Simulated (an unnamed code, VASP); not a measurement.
# KCl (Sylvite) in two plane-wave programs, part 2 of 2

One calculation is typed for both programs; each brings its own data sets. How far apart do they land? The structure shown is the end of the unnamed-code relaxation below.

VASP 6.6.1 and the unnamed code.

So far: Starting point; the unnamed code: relaxation, HSE06.

**3. VASP: single point, HSE06**

Level of this step: HSE06; plane waves and PAW (K_sv, Cl) (VASP).

The same cell, functional, mesh and smearing now go to VASP, with its own data sets.

Lines of VASP's logs that name or quote its potential files are left out.

The run reads the wave functions of an earlier VASP run, which isn't shown here.

INCAR reads:

```
SYSTEM = KCl
PREC = Accurate
ENCUT = 400
EDIFF = 1E-06
NELM = 100
ISMEAR = 0
SIGMA = 0.02
LREAL = .FALSE.
ALGO = Normal
LHFCALC = .TRUE.
AEXX = 0.25
GGA = PE
HFSCREEN = 0.208
LASPH = .TRUE.
NBANDS = 14
PRECFOCK = Fast
LORBIT = 11
LWAVE = .FALSE.
LCHARG = .FALSE.
KPAR = 8
ISIF = 2
```

POSCAR reads:

```
KCl
1.0
    0.0000000000      3.1718575205      3.1718575205
    3.1718575205      0.0000000000      3.1718575205
    3.1718575205      3.1718575205      0.0000000000
K Cl
1 1
Direct
    0.0000000000      0.0000000000      0.0000000000
    0.5000000000      0.5000000000      0.5000000000
```

KPOINTS reads:

```
Automatic mesh
0
Gamma
6 6 6
0 0 0
```

PAW data sets: K_sv and Cl (PBE family, release 64).

Command:

```sh
> mpirun -np 8 vasp_std
```

Numbers of over 12 decimals in the logs are rounded to 6 here.

The program printed:

```text
[banner, memory and clock lines left out]
running    8 mpi-ranks, on    1 nodes
 distrk:  each k-point on    1 cores,    8 groups
 distr:  one band on    1 cores,    1 groups

 POSCAR found type information on POSCAR K Cl
 POSCAR found :  2 types and       2 ions
|                                                                             |
|           W    W    AA    RRRRR   N    N  II  N    N   GGGG   !!!           |
|           W    W   A  A   R    R  NN   N  II  NN   N  G    G  !!!           |
|           W    W  A    A  R    R  N N  N  II  N N  N  G       !!!           |
|           W WW W  AAAAAA  RRRRR   N  N N  II  N  N N  G  GGG   !            |
|           WW  WW  A    A  R   R   N   NN  II  N   NN  G    G                |
|           W    W  A    A  R    R  N    N  II  N    N   GGGG   !!!           |
|                                                                             |
|     For optimal performance we recommend to set                             |
|       NCORE = 2 up to number-of-cores-per-socket                            |
|     NCORE specifies how many cores store one orbital (NPAR=cpu/NCORE).      |
|     This setting can greatly improve the performance of VASP for DFT.       |
|     The default, NCORE=1 might be grossly inefficient on modern             |
|     multi-core architectures or massively parallel machines. Do your        |
|     Unfortunately you need to use the default for GW and RPA                |
|     calculations (for HF NCORE is supported but not extensively tested      |
|     yet).                                                                   |
|                                                                             |

 LDA part: xc-table for (Slater+PW92), standard interpolation
 found WAVECAR, reading the header
 POSCAR, INCAR and KPOINTS ok, starting setup
 FFT: planning ... GRIDC
 FFT: planning ... GRID_SOFT
 FFT: planning ... GRID
 reading WAVECAR
 the WAVECAR file was read successfully
 initial charge from wavefunction
 entering main loop
       N       E                     dE             d eps       ncg     rms          rms(c)
DAV:   1    -0.786654813064E+01   -0.78665E+01   -0.11420E-01   478   0.362E+00    0.116E+00
DAV:   2    -0.786778687634E+01   -0.12387E-02   -0.48922E-03   598   0.539E-01    0.695E-01
DAV:   3    -0.786758724509E+01    0.19963E-03   -0.38504E-04   600   0.166E-01    0.395E-01
DAV:   4    -0.786754459701E+01    0.42648E-04   -0.81504E-05   610   0.743E-02    0.225E-01
DAV:   5    -0.786753435127E+01    0.10246E-04   -0.15803E-05   728   0.315E-02    0.130E-01
DAV:   6    -0.786753104224E+01    0.33090E-05   -0.33582E-06   594   0.155E-02    0.754E-02
DAV:   7    -0.786753014311E+01    0.89914E-06   -0.13035E-06   430   0.101E-02
   1 F= -.78675301E+01 E0= -.78675301E+01  d E =-.251211E-39
```

Parts of OUTCAR (step 3):

```text
ion  position               nearest neighbor table
   1  0.000  0.000  0.000-   2 3.17   2 3.17   2 3.17   2 3.17   2 3.17   2 3.17
   2  0.500  0.500  0.500-   1 3.17   1 3.17   1 3.17   1 3.17   1 3.17   1 3.17

  LATTYP: Found a face centered cubic cell.
 ALAT       =     6.3437150410

 Subroutine GETGRP returns: Found 48 space group operations
 (whereof 48 operations were pure point group operations)

The static configuration has the point symmetry O_h .

 Found     16 irreducible k-points:

   k-points           NKPTS =     16   k-points in BZ     NKDIM =    216   number of bands    NBANDS=     14

   dimension x,y,z NGX =    30 NGY =   30 NGZ =   30
   dimension x,y,z NGXF=    60 NGYF=   60 NGZF=   60

   ENCUT  =  400.0 eV  29.40 Ry    5.42 a.u.   7.32  7.32  7.32*2*pi/ulx,y,z

   NELECT =      16.0000    total number of electrons

 k-points in reciprocal lattice and weights: Automatic mesh
   0.00000000  0.00000000  0.00000000       0.005
   0.16666667  0.00000000  0.00000000       0.037
   0.33333333  0.00000000  0.00000000       0.037
   0.50000000  0.00000000  0.00000000       0.019
   0.16666667  0.16666667  0.00000000       0.028
   0.33333333  0.16666667  0.00000000       0.111
   0.50000000  0.16666667  0.00000000       0.111
  -0.33333333  0.16666667  0.00000000       0.111
  -0.16666667  0.16666667  0.00000000       0.056
[...]
-0.33333333  0.33333333  0.16666667       0.111
  -0.33333333  0.50000000  0.16666667       0.056

  exchange ACFDT corr.  =         0.00000000  see jH, gK, PRB 81, 115126

 average (electrostatic) potential at core
       1 -31.7069       2 -90.5733

 E-fermi :  -2.7411

 k-point     1 :       0.0000    0.0000    0.0000
  band No.  band energies     occupation
    ...
      4     -14.3499      2.00000
      5     -14.3499      2.00000
      6      -2.9227      2.00000
      7      -2.9227      2.00000
      8      -2.9227      2.00000
      9       3.4836      0.00000
     10       6.9722      0.00000
     11       6.9722      0.00000
     12       6.9722      0.00000
     13       7.9673      0.00000
    ...

 k-point     2 :       0.1667    0.0000    0.0000
  band No.  band energies     occupation
    ...
      4     -14.3516      2.00000
      5     -14.2948      2.00000
      6      -3.2276      2.00000
      7      -3.0051      2.00000
      8      -3.0051      2.00000
      9       4.1158      0.00000
     10       6.7421      0.00000
     11       7.3300      0.00000
     12       7.3300      0.00000
     13       8.3420      0.00000
    ...

 k-point     3 :       0.3333    0.0000    0.0000
  band No.  band energies     occupation
    ...
      4     -14.3548      2.00000
      5     -14.1896      2.00000
      6      -3.7475      2.00000
      7      -3.1628      2.00000
      8      -3.1628      2.00000
      9       5.3577      0.00000
     10       6.7415      0.00000
     11       8.3063      0.00000
     12       8.3063      0.00000
     13       9.2842      0.00000
    ...

  Total        0.0210014      0.0210014      0.0210014      0.0000000     -0.0000000      0.0000000
  in kB        0.5272147      0.5272147      0.5272147      0.0000000     -0.0000000      0.0000000
  external PRESSURE =       0.5272147 kB  Pullay stress =       0.0000000 kB

  energy-cutoff  :      400.00
  volume of cell :       63.82
      direct lattice vectors                 reciprocal lattice vectors
     0.000000000  3.171857521  3.171857521    -0.157636337  0.157636337  0.157636337
     3.171857521  0.000000000  3.171857521     0.157636337 -0.157636337  0.157636337
     3.171857521  3.171857521  0.000000000     0.157636337  0.157636337 -0.157636337

 POSITION                                       TOTAL-FORCE (eV/Angst)
 -----------------------------------------------------------------------------------
      0.00000      0.00000      0.00000        -0.000000      0.000000     -0.000000
      3.17186      3.17186      3.17186         0.000000     -0.000000      0.000000
 -----------------------------------------------------------------------------------
    total drift:                                0.000000      0.000000      0.000000

  FREE ENERGIE OF THE ION-ELECTRON SYSTEM (eV)
  ---------------------------------------------------
  free  energy   TOTEN  =        -7.8675301431 eV

  energy  without entropy=       -7.8675301431  energy(sigma->0) =       -7.86753014

 total charge
# of ion       s       p       d       tot
------------------------------------------
    1        1.957   5.624   0.019   7.600
    2        1.581   3.585   0.000   5.167
--------------------------------------------------
tot          3.538   9.209   0.019  12.766

[... 3 further parts left out ...]
```

The run ends at a pressure of 0.05 GPa.

**4. Differences**

Known differences besides the potentials themselves: exact exchange at q = 0 is treated differently, which shows on coarse meshes; VASP keeps PBE cores, the unnamed code makes them for the functional; the cutoff is 420 eV in the unnamed code and 400 eV in VASP; the unnamed code's pressure holds a Pulay correction, VASP's none; VASP takes a coarser grid for exact exchange (PRECFOCK = Fast). Total energies have different zeros and are not compared.

Compared:

| quantity | unnamed code | VASP | difference |
| --- | --- | --- | --- |
| pressure (GPa) | 0.01 | 0.05 | -0.04 |
| gap on the k mesh (eV) | 6.411 | 6.406 | +0.005 |

A gap on the mesh is an upper bound, since the band edges may lie between its points.

**5. What came out**

```json
{
  "difference in gap on the k mesh (single point, HSE06)": "0.0049 eV"
}
```

What this shows: The difference in gap on the k mesh is 0.0049 eV (single point, HSE06), within the 0.08 eV picked in this series as the mark of a large difference. 1 further pair of this series is not shown here. How closely two codes agree says nothing of how well the functional describes the real material.

[Lines on the potential files, build, host, timing and source positions are cut from VASP's logs without a mark.]

[Logs are printed without paths, hosts, clocks, repeated set-up lines and the standing remarks that a program may print on its own settings, such as how far it seeks lower states.]

[Hosts, paths, dates, database ids (printed as entryN), source tags and the programs' standing remarks are cut or masked in the printed files.]

[VASP runs that did not converge can be left out without a line of their own.]
